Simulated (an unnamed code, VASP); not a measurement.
# Al2O3 (Corundum) in two plane-wave programs

One calculation is typed for both programs; each brings its own data sets. How far apart do they land? The cell is taken from a series of runs on this material, whose earlier steps may have relaxed, scaled, displaced or heated it; both programs get it as it stands.

Main program and level: unnamed code; plane waves, with VASP 6.6.1 beside it; PBE.

## (1) The structure

The structure is trigonal, space group R-3c (No. 167). Conventional cell: a = 4.760 Å, b = 4.760 Å, c = 12.996 Å, α = 90.00°, β = 90.00°, γ = 120.00°. Nearest to Al lie 6 O at 1.85 to 1.97 Å. O has 4 Al at 1.85 to 1.97 Å nearest. Farther neighbours and most contacts between anions are not listed.

Structure file:

```xyz
10
Lattice="2.3803 1.3742 4.3319 -2.3803 1.3742 4.3319 0.0000 -2.7485 4.3319" Properties=species:S:1:pos:R:3 pbc="T T T"
Al    0.0000    0.0000    4.5765
Al    0.0000    0.0000    1.9213
Al    0.0000    0.0000    8.4191
Al    0.0000    0.0000   11.0743
O    -0.9203    1.3742    7.5808
O    -0.7300   -1.4841    7.5808
O     1.6503    0.1099    7.5808
O     0.9203   -1.3742    5.4148
O     0.7300    1.4841    5.4148
O    -1.6503   -0.1099    5.4148
```

## (2) VASP: dielectric response, PBE

The response to a field tests empty states and converges slowly with the mesh.

Lines of VASP's logs that name or quote its potential files are left out.

INCAR

```
SYSTEM = Al2O3
PREC = Accurate
ENCUT = 520
EDIFF = 1E-08
NELM = 120
ISMEAR = 0
SIGMA = 0.01
LREAL = .FALSE.
ALGO = Normal
GGA = PE
NBANDS = 34
LORBIT = 11
LWAVE = .FALSE.
LCHARG = .FALSE.
ISIF = 2
LEPSILON = .TRUE.
LASPH = .TRUE.
GGA_COMPAT = .FALSE.
KPAR = 2
```

POSCAR

```
Al2O3
1.0
    2.3802500000      1.3742379782      4.3318666667
   -2.3802500000      1.3742379782      4.3318666667
    0.0000000000     -2.7484759565      4.3318666667
Al O
4 6
Direct
    0.3521600000      0.3521600000      0.3521600000
    0.1478400000      0.1478400000      0.1478400000
    0.6478400000      0.6478400000      0.6478400000
    0.8521600000      0.8521600000      0.8521600000
    0.5566800000      0.9433200000      0.2500000000
    0.2500000000      0.5566800000      0.9433200000
    0.9433200000      0.2500000000      0.5566800000
    0.4433200000      0.0566800000      0.7500000000
    0.7500000000      0.4433200000      0.0566800000
    0.0566800000      0.7500000000      0.4433200000
```

KPOINTS

```
Automatic mesh
0
Gamma
6 6 6
0 0 0
```

The projector-augmented-wave data sets are Al and O (PBE family, release 64).

The run is started by

```console
mpirun -np 2 vasp_std
```

Numbers of over 12 decimals in the logs are rounded to 6 here.

What it wrote:

```text
[banner, memory and clock lines left out]
running    2 mpi-ranks, on    1 nodes
 distrk:  each k-point on    1 cores,    2 groups
 distr:  one band on    1 cores,    1 groups

 POSCAR found type information on POSCAR AlO
 POSCAR found :  2 types and      10 ions
 LDA part: xc-table for (Slater+PW92), standard interpolation
 POSCAR, INCAR and KPOINTS ok, starting setup
 FFT: planning ... GRIDC
 FFT: planning ... GRID_SOFT
 FFT: planning ... GRID
 WAVECAR not read
 entering main loop
       N       E                     dE             d eps       ncg     rms          rms(c)
DAV:   1     0.230490475901E+03    0.23049E+03   -0.25406E+04  2176   0.134E+03
DAV:   2    -0.700369136447E+02   -0.30053E+03   -0.29006E+03  2782   0.291E+02
DAV:   3    -0.827158785430E+02   -0.12679E+02   -0.12639E+02  2806   0.618E+01
DAV:   4    -0.828135241420E+02   -0.97646E-01   -0.97592E-01  2656   0.625E+00
DAV:   5    -0.828147271856E+02   -0.12030E-02   -0.12029E-02  2764   0.693E-01    0.176E+01
DAV:   6    -0.746891844088E+02    0.81255E+01   -0.29676E+01  2650   0.293E+01    0.598E+00
DAV:   7    -0.747284803545E+02   -0.39296E-01   -0.84171E-01  2636   0.465E+00    0.328E+00
DAV:   8    -0.747476952432E+02   -0.19215E-01   -0.83352E-02  2598   0.225E+00    0.688E-01
DAV:   9    -0.747517412165E+02   -0.40460E-02   -0.21245E-02  2798   0.807E-01    0.315E-01
DAV:  10    -0.747523729044E+02   -0.63169E-03   -0.75781E-04  2448   0.168E-01    0.701E-02
DAV:  11    -0.747523358882E+02    0.37016E-04   -0.35990E-04  2734   0.108E-01    0.222E-02
DAV:  12    -0.747523382916E+02   -0.24035E-05   -0.20843E-05  2562   0.276E-02    0.538E-03
DAV:  13    -0.747523378561E+02    0.43554E-06   -0.31329E-06  2702   0.984E-03    0.118E-03
DAV:  14    -0.747523377490E+02    0.10707E-06   -0.16272E-07  2420   0.247E-03    0.608E-04
DAV:  15    -0.747523378149E+02   -0.65921E-07   -0.62741E-09  2032   0.549E-04    0.275E-04
DAV:  16    -0.747523378486E+02   -0.33702E-07   -0.79656E-10  1412   0.177E-04    0.488E-05
DAV:  17    -0.747523378473E+02    0.13756E-08   -0.50476E-10  1300   0.122E-04
   1 F= -.74752338E+02 E0= -.74752338E+02  d E =-.727694E-28
 Linear response reoptimize wavefunctions to high precision
DAV:   1    -0.747523378470E+02    0.23465E-09   -0.47089E-11  1302   0.387E-05
DAV:   2    -0.747523378470E+02    0.13642E-10   -0.26385E-12  1266   0.118E-05
 Linear response G [H, r] |phi>, progress :
  Direction:   1
       N       E                     dE             d eps       ncg     rms
RMM:   1    -0.195700990648E+03   -0.19570E+03    0.14253E+02  5012   0.927E+01
RMM:   2    -0.171611293577E+03    0.24090E+02   -0.10143E+01  3775   0.178E+01
RMM:   3    -0.171657934092E+03   -0.46641E-01   -0.12212E-01  3925   0.190E+00
RMM:   4    -0.171659721961E+03   -0.17879E-02   -0.26633E-03  4084   0.281E-01
RMM:   5    -0.171659756100E+03   -0.34139E-04   -0.37492E-05  4135   0.518E-02
RMM:   6    -0.171659756839E+03   -0.73954E-06    0.34852E-05  4169   0.182E-02
RMM:   7    -0.171659758106E+03   -0.12662E-05    0.25864E-05  4177   0.135E-02
RMM:   8    -0.171659757850E+03    0.25510E-06    0.35758E-05  4157   0.129E-02
RMM:   9    -0.171659759378E+03   -0.15275E-05    0.85585E-06  3749   0.128E-02
RMM:  10    -0.171659762770E+03   -0.33918E-05    0.12814E-04  3532   0.128E-02
 Linear response G [H, r] |phi>, progress :
  Direction:   2
       N       E                     dE             d eps       ncg     rms
RMM:   1    -0.197114057445E+03   -0.19711E+03    0.13975E+02  4991   0.930E+01
RMM:   2    -0.173527310580E+03    0.23587E+02   -0.10076E+01  3769   0.178E+01
RMM:   3    -0.173575367136E+03   -0.48057E-01   -0.11880E-01  3929   0.189E+00
RMM:   4    -0.173577098916E+03   -0.17318E-02   -0.30499E-03  4081   0.278E-01
RMM:   5    -0.173577133016E+03   -0.34100E-04   -0.48994E-04  4139   0.499E-02
RMM:   6    -0.173577136308E+03   -0.32915E-05   -0.44815E-04  4183   0.169E-02
RMM:   7    -0.173577136097E+03    0.21029E-06   -0.44603E-04  4177   0.122E-02
RMM:   8    -0.173577135845E+03    0.25221E-06   -0.45640E-04  4169   0.116E-02
RMM:   9    -0.173577134964E+03    0.88124E-06   -0.49861E-04  3755   0.115E-02
RMM:  10    -0.173577131124E+03    0.38401E-05   -0.38028E-04  3523   0.115E-02
 Linear response G [H, r] |phi>, progress :
  Direction:   3
       N       E                     dE             d eps       ncg     rms
RMM:   1    -0.195449884187E+03   -0.19545E+03    0.13876E+02  4873   0.929E+01
RMM:   2    -0.172568469407E+03    0.22881E+02   -0.93644E+00  3799   0.171E+01
RMM:   3    -0.172611645863E+03   -0.43176E-01   -0.11083E-01  3880   0.181E+00
RMM:   4    -0.172613297049E+03   -0.16512E-02   -0.26898E-03  4006   0.257E-01
RMM:   5    -0.172613326282E+03   -0.29232E-04   -0.58525E-04  4090   0.481E-02
RMM:   6    -0.172613331852E+03   -0.55703E-05   -0.57198E-04  4144   0.174E-02
RMM:   7    -0.172613331948E+03   -0.96286E-07   -0.57154E-04  4160   0.131E-02
RMM:   8    -0.172613332136E+03   -0.18750E-06   -0.57235E-04  4048   0.125E-02
RMM:   9    -0.172613332235E+03   -0.99523E-07   -0.56354E-04  3686   0.124E-02
RMM:  10    -0.172613331503E+03    0.73233E-06   -0.46616E-04  3492   0.124E-02
 Linear response to external field (no local field effect), progress :
  Direction:   1
       N       E                     dE             d eps       ncg     rms          rms(c)
[...]
dielectric tensor                  component  1 :     3.267    -0.032    -0.049
 Linear response to external field (no local field effect), progress :
  Direction:   2
       N       E                     dE             d eps       ncg     rms          rms(c)
RMM:   1    -0.551800431844E+00   -0.55180E+00   -0.14675E+00  4047   0.283E+00
RMM:   2    -0.551304233382E+00    0.49620E-03   -0.93361E-03  3663   0.427E-01
RMM:   3    -0.551429943268E+00   -0.12571E-03   -0.13804E-04  3882   0.506E-02
RMM:   4    -0.551432676246E+00   -0.27330E-05   -0.37004E-06  4033   0.760E-03
RMM:   5    -0.551432736248E+00   -0.60003E-07   -0.44258E-07  4011   0.168E-03
RMM:   6    -0.551432738526E+00   -0.22778E-08   -0.34335E-07  3757   0.735E-04
RMM:   7    -0.551432738496E+00    0.30198E-10   -0.33893E-07  3200   0.613E-04
RMM:   8    -0.551432738480E+00    0.15637E-10   -0.33935E-07  2841   0.600E-04
RMM:   9    -0.551432738482E+00   -0.17013E-11   -0.32931E-07  2812   0.600E-04
RMM:  10    -0.551432738482E+00   -0.52625E-13   -0.26337E-07  2819   0.600E-04
 change of polarisation eV/A/(eV/A) component  2 :    -0.015     1.103    -0.066
 dielectric tensor                  component  2 :    -0.032     3.347    -0.141
 Linear response to external field (no local field effect), progress :
  Direction:   3
       N       E                     dE             d eps       ncg     rms          rms(c)
RMM:   1    -0.532807871387E+00   -0.53281E+00   -0.14002E+00  4053   0.278E+00
RMM:   2    -0.532348850229E+00    0.45902E-03   -0.85664E-03  3682   0.407E-01
RMM:   3    -0.532470939170E+00   -0.12209E-03   -0.13115E-04  3906   0.491E-02
RMM:   4    -0.532473594293E+00   -0.26551E-05   -0.36738E-06  4032   0.728E-03
RMM:   5    -0.532473657548E+00   -0.63255E-07   -0.44412E-07  4002   0.166E-03
RMM:   6    -0.532473660300E+00   -0.27522E-08   -0.35451E-07  3701   0.763E-04
RMM:   7    -0.532473660229E+00    0.71069E-10   -0.34979E-07  3062   0.652E-04
RMM:   8    -0.532473660207E+00    0.22520E-10   -0.35051E-07  2814   0.642E-04
RMM:   9    -0.532473660205E+00    0.21314E-11   -0.35859E-07  2787   0.642E-04
RMM:  10    -0.532473660213E+00   -0.84646E-11   -0.44657E-07  2776   0.642E-04
 change of polarisation eV/A/(eV/A) component  3 :    -0.023    -0.066     1.065
 dielectric tensor                  component  3 :    -0.049    -0.141     3.267
 Linear response to external field, progress :
  Direction:   1
       N       E                     dE             d eps       ncg     rms          rms(c)
RMM:   1    -0.542238230158E+00   -0.54224E+00   -0.14352E+00  8617   0.281E+00
RMM:   2    -0.541903064741E+00    0.33517E-03   -0.91973E-03  7864   0.424E-01    0.118E+00
RMM:   3    -0.536933845437E+00    0.49692E-02   -0.85361E-03  8098   0.477E-01    0.714E-01
RMM:   4    -0.566811325141E+00   -0.29877E-01   -0.10947E-02  8448   0.576E-01    0.103E-01
RMM:   5    -0.572548388470E+00   -0.57371E-02   -0.17199E-04  8537   0.740E-02    0.434E-02
RMM:   6    -0.574299906791E+00   -0.17515E-02   -0.81834E-05  8263   0.487E-02    0.689E-03
RMM:   7    -0.574638196179E+00   -0.33829E-03   -0.26913E-06  8800   0.108E-02    0.368E-03
RMM:   8    -0.574722382865E+00   -0.84187E-04    0.20289E-09  8739   0.404E-03    0.335E-04
RMM:   9    -0.574721551166E+00    0.83170E-06    0.19662E-07  8836   0.985E-04    0.155E-04
RMM:  10    -0.574723314762E+00   -0.17636E-05   -0.47191E-06  8569   0.762E-04    0.365E-05
RMM:  11    -0.574722964324E+00    0.35044E-06   -0.22736E-05  7577   0.630E-04    0.150E-05
RMM:  12    -0.574722902370E+00    0.61954E-07   -0.35663E-06  6460   0.612E-04    0.187E-06
 change of polarisation eV/A/(eV/A) component  1 :     1.051    -0.016    -0.044
 dielectric tensor                  component  1 :     3.236    -0.035    -0.094
 Linear response to external field, progress :
  Direction:   2
       N       E                     dE             d eps       ncg     rms          rms(c)
RMM:   1    -0.542195419542E+00   -0.54220E+00   -0.14348E+00  8620   0.282E+00
RMM:   2    -0.541902951454E+00    0.29247E-03   -0.91703E-03  7845   0.423E-01    0.118E+00
RMM:   3    -0.536931922092E+00    0.49710E-02   -0.85114E-03  8050   0.477E-01    0.714E-01
RMM:   4    -0.566813067959E+00   -0.29881E-01   -0.10949E-02  8445   0.577E-01    0.103E-01
RMM:   5    -0.572549537228E+00   -0.57365E-02   -0.17407E-04  8535   0.739E-02    0.433E-02
RMM:   6    -0.574299906855E+00   -0.17504E-02   -0.83166E-05  8236   0.487E-02    0.689E-03
RMM:   7    -0.574639765972E+00   -0.33986E-03   -0.35770E-06  8794   0.109E-02    0.368E-03
RMM:   8    -0.574722510375E+00   -0.82744E-04   -0.76483E-07  8747   0.404E-03    0.334E-04
RMM:   9    -0.574721655184E+00    0.85519E-06   -0.24249E-07  8834   0.996E-04    0.154E-04
RMM:  10    -0.574723410293E+00   -0.17551E-05   -0.13339E-06  8551   0.774E-04    0.372E-05
RMM:  11    -0.574723071967E+00    0.33833E-06   -0.99935E-06  7584   0.643E-04    0.149E-05
RMM:  12    -0.574723006121E+00    0.65847E-07   -0.85304E-07  6462   0.625E-04    0.263E-06
 change of polarisation eV/A/(eV/A) component  2 :    -0.016     1.051    -0.000
 dielectric tensor                  component  2 :    -0.035     3.236    -0.000
 Linear response to external field, progress :
  Direction:   3
       N       E                     dE             d eps       ncg     rms          rms(c)
RMM:   1    -0.532807871387E+00   -0.53281E+00   -0.14002E+00  4053   0.278E+00
RMM:   2    -0.532348850483E+00    0.45902E-03   -0.85664E-03  3682   0.407E-01    0.117E+00
RMM:   3    -0.528712094935E+00    0.36368E-02   -0.65867E-03  3811   0.437E-01    0.710E-01
RMM:   4    -0.562180141669E+00   -0.33468E-01   -0.11988E-02  3982   0.599E-01    0.767E-02
RMM:   5    -0.565423401320E+00   -0.32433E-02   -0.16805E-04  3875   0.759E-02    0.118E-02
RMM:   6    -0.565884324188E+00   -0.46092E-03   -0.51344E-06  4093   0.141E-02    0.511E-03
RMM:   7    -0.566093646977E+00   -0.20932E-03   -0.14065E-06  4085   0.637E-03    0.598E-04
RMM:   8    -0.566109158168E+00   -0.15511E-04   -0.40501E-07  4062   0.107E-03    0.254E-04
RMM:   9    -0.566110129953E+00   -0.97178E-06   -0.39236E-07  4080   0.872E-04    0.479E-05
RMM:  10    -0.566109690809E+00    0.43914E-06   -0.38440E-07  3566   0.650E-04    0.158E-05
RMM:  11    -0.566110027595E+00   -0.33679E-06   -0.38734E-07  2808   0.621E-04    0.314E-06
 change of polarisation eV/A/(eV/A) component  3 :    -0.023    -0.067     1.035
 dielectric tensor                  component  3 :    -0.050    -0.142     3.204
 Born effective charges drift removed
```

Hardware: 2 MPI ranks of Intel Xeon 6975P-C (Granite Rapids), shared host.

From OUTCAR (step 2):

```text
ion  position               nearest neighbor table
   1  0.352  0.352  0.352-   9 1.85  10 1.85   8 1.85   7 1.97   5 1.97   6 1.97   2 2.66   3 2.79
                             3 2.79   3 2.79   2 3.22   2 3.22   2 3.22
   2  0.148  0.148  0.148-  10 1.85   9 1.85   8 1.85   6 1.97   5 1.97   7 1.97   1 2.66   4 2.79
                             4 2.79   4 2.79   1 3.22   1 3.22   1 3.22
   3  0.648  0.648  0.648-   6 1.85   7 1.85   5 1.85  10 1.97   8 1.97   9 1.97   4 2.66   1 2.79
                             1 2.79   1 2.79   4 3.22   4 3.22   4 3.22
   4  0.852  0.852  0.852-   7 1.85   6 1.85   5 1.85   9 1.97   8 1.97  10 1.97   3 2.66   2 2.79
                             2 2.79   2 2.79   3 3.22   3 3.22   3 3.22
   5  0.557  0.943  0.250-   3 1.85   4 1.85   1 1.97   2 1.97
   6  0.250  0.557  0.943-   3 1.85   4 1.85   2 1.97   1 1.97
   7  0.943  0.250  0.557-   4 1.85   3 1.85   1 1.97   2 1.97
   8  0.443  0.057  0.750-   1 1.85   2 1.85   3 1.97   4 1.97
   9  0.750  0.443  0.057-   1 1.85   2 1.85   4 1.97   3 1.97
  10  0.057  0.750  0.443-   2 1.85   1 1.85   3 1.97   4 1.97

  LATTYP: Found a trigonal (rhomboedric) cell.
 ALAT       =     5.1302230849
 COS(alpha) =     0.5694707703

 Subroutine GETGRP returns: Found 12 space group operations
 (whereof  6 operations were pure point group operations)

The static configuration has the point symmetry S_6 .
 The point group associated with its full space group is D_3d.

 Found     32 irreducible k-points:

   k-points           NKPTS =     32   k-points in BZ     NKDIM =     32   number of bands    NBANDS=     34

   dimension x,y,z NGX =    40 NGY =   40 NGZ =   40
   dimension x,y,z NGXF=    80 NGYF=   80 NGZF=   80

   ENCUT  =  520.0 eV  38.22 Ry    6.18 a.u.   9.54  9.54  9.54*2*pi/ulx,y,z

   NELECT =      48.0000    total number of electrons

 k-points in reciprocal lattice and weights: Automatic mesh
   0.00000000  0.00000000  0.00000000       0.005
   0.16666667  0.00000000  0.00000000       0.028
   0.33333333 -0.00000000 -0.00000000       0.028
   0.50000000 -0.00000000 -0.00000000       0.014
   0.16666667  0.16666667  0.00000000       0.028
   0.33333333  0.16666667 -0.00000000       0.056
   0.50000000  0.16666667  0.00000000       0.056
  -0.33333333  0.16666667  0.00000000       0.056
  -0.16666667  0.16666667  0.00000000       0.028
[...]
-0.33333333  0.50000000  0.33333333       0.028
   0.50000000  0.50000000  0.50000000       0.005

 average (electrostatic) potential at core
       1 -71.4549       2 -71.4549       3 -71.4549       4 -71.4549       5 -67.0384
       6 -67.0384       7 -67.0384       8 -67.0384       9 -67.0384      10 -67.0384

  Total        3.9312151      3.9312151      3.5947458      0.0000000     -0.0000000      0.0000000
  in kB       74.0843600     74.0843600     67.7435443      0.0000000     -0.0000000      0.0000000
  external PRESSURE =      71.9707548 kB  Pullay stress =       0.0000000 kB

  energy-cutoff  :      520.00
  volume of cell :       85.02
      direct lattice vectors                 reciprocal lattice vectors
     2.380250000  1.374237978  4.331866667     0.210061968  0.121279334  0.076949121
    -2.380250000  1.374237978  4.331866667    -0.210061968  0.121279334  0.076949121
     0.000000000 -2.748475957  4.331866667     0.000000000 -0.242558668  0.076949121

 POSITION                                       TOTAL-FORCE (eV/Angst)
 -----------------------------------------------------------------------------------
      0.00000     -0.00000      4.57653        -0.000000      0.000000     -0.026808
      0.00000     -0.00000      1.92127        -0.000000     -0.000000      0.026808
      0.00000     -0.00000      8.41907        -0.000000     -0.000000      0.026808
      0.00000     -0.00000     11.07433        -0.000000      0.000000     -0.026808
     -0.92030      1.37424      7.58077        -0.025893     -0.000000      0.000000
     -0.72998     -1.48412      7.58077         0.012947     -0.022424      0.000000
      1.65027      0.10988      7.58077         0.012947      0.022424      0.000000
      0.92030     -1.37424      5.41483         0.025893     -0.000000      0.000000
      0.72998      1.48412      5.41483        -0.012947      0.022424      0.000000
     -1.65027     -0.10988      5.41483        -0.012947     -0.022424      0.000000
 -----------------------------------------------------------------------------------
    total drift:                               -0.000000      0.000000     -0.000000

 MACROSCOPIC STATIC DIELECTRIC TENSOR (including local field effects in DFT)
 ------------------------------------------------------
           3.236057    -0.000000     0.000000
          -0.000000     3.236057    -0.000000
           0.000000    -0.000000     3.203711
 ------------------------------------------------------

 PIEZOELECTRIC TENSOR (including local field effects)  for field in x, y, z        (C/m^2)
          XX          YY          ZZ          XY          YZ          ZX
  --------------------------------------------------------------------------------
  x     0.00000     0.00000     0.00000     0.00000     0.00000     0.00000
  y     0.00000     0.00000     0.00000     0.00000     0.00000     0.00000
  z     0.00000     0.00000     0.00000     0.00000     0.00000     0.00000

 BORN EFFECTIVE CHARGES (including local field effects) (in |e|, cummulative output)
 ---------------------------------------------------------------------------------
 ion    1
    1     2.96256    -0.03304     0.00000
    2     0.03304     2.96256    -0.00000
    3     0.00000    -0.00000     2.93407
 ion    2
    1     2.96256     0.03304    -0.00000
    2    -0.03304     2.96256    -0.00000
    3     0.00000    -0.00000     2.93407
 ion    3
    1     2.96256    -0.03304    -0.00000
    2     0.03304     2.96256    -0.00000
    3     0.00000    -0.00000     2.93407
 ion    4
    1     2.96256     0.03304     0.00000
    2    -0.03304     2.96256    -0.00000
    3     0.00000    -0.00000     2.93407
 ion    5
    1    -2.07337     0.00000    -0.00000
    2    -0.00000    -1.87672     0.25679
    3     0.00000     0.35139    -1.95604
 ion    6
    1    -1.92588     0.08515    -0.22239
    2     0.08515    -2.02420    -0.12840
    3    -0.30431    -0.17569    -1.95604
 ion    7
    1    -1.92588    -0.08515     0.22239
    2    -0.08515    -2.02420    -0.12840
    3     0.30431    -0.17569    -1.95604
 ion    8
    1    -2.07337     0.00000    -0.00000
    2     0.00000    -1.87672     0.25679
    3     0.00000     0.35139    -1.95604
 ion    9
    1    -1.92588     0.08515    -0.22239
    2     0.08515    -2.02420    -0.12840
    3    -0.30431    -0.17569    -1.95604
 ion   10
    1    -1.92588    -0.08515     0.22239
    2    -0.08515    -2.02420    -0.12840
    3     0.30431    -0.17569    -1.95604
```

The gap is read on the k-mesh alone, so it is an upper bound where the band edges lie off the mesh.

[end of part 1 of 2]

[Lines on the potential files, build, host, timing and source positions are cut from VASP's logs without a mark.]

[Logs are printed without paths, hosts, clocks, repeated set-up lines and the standing remarks that a program may print on its own settings, such as how far it seeks lower states.]

[Hosts, paths, dates, database ids (printed as entryN), source tags and the programs' standing remarks are cut or masked in the printed files.]

[VASP runs that did not converge can be left out without a line of their own.]
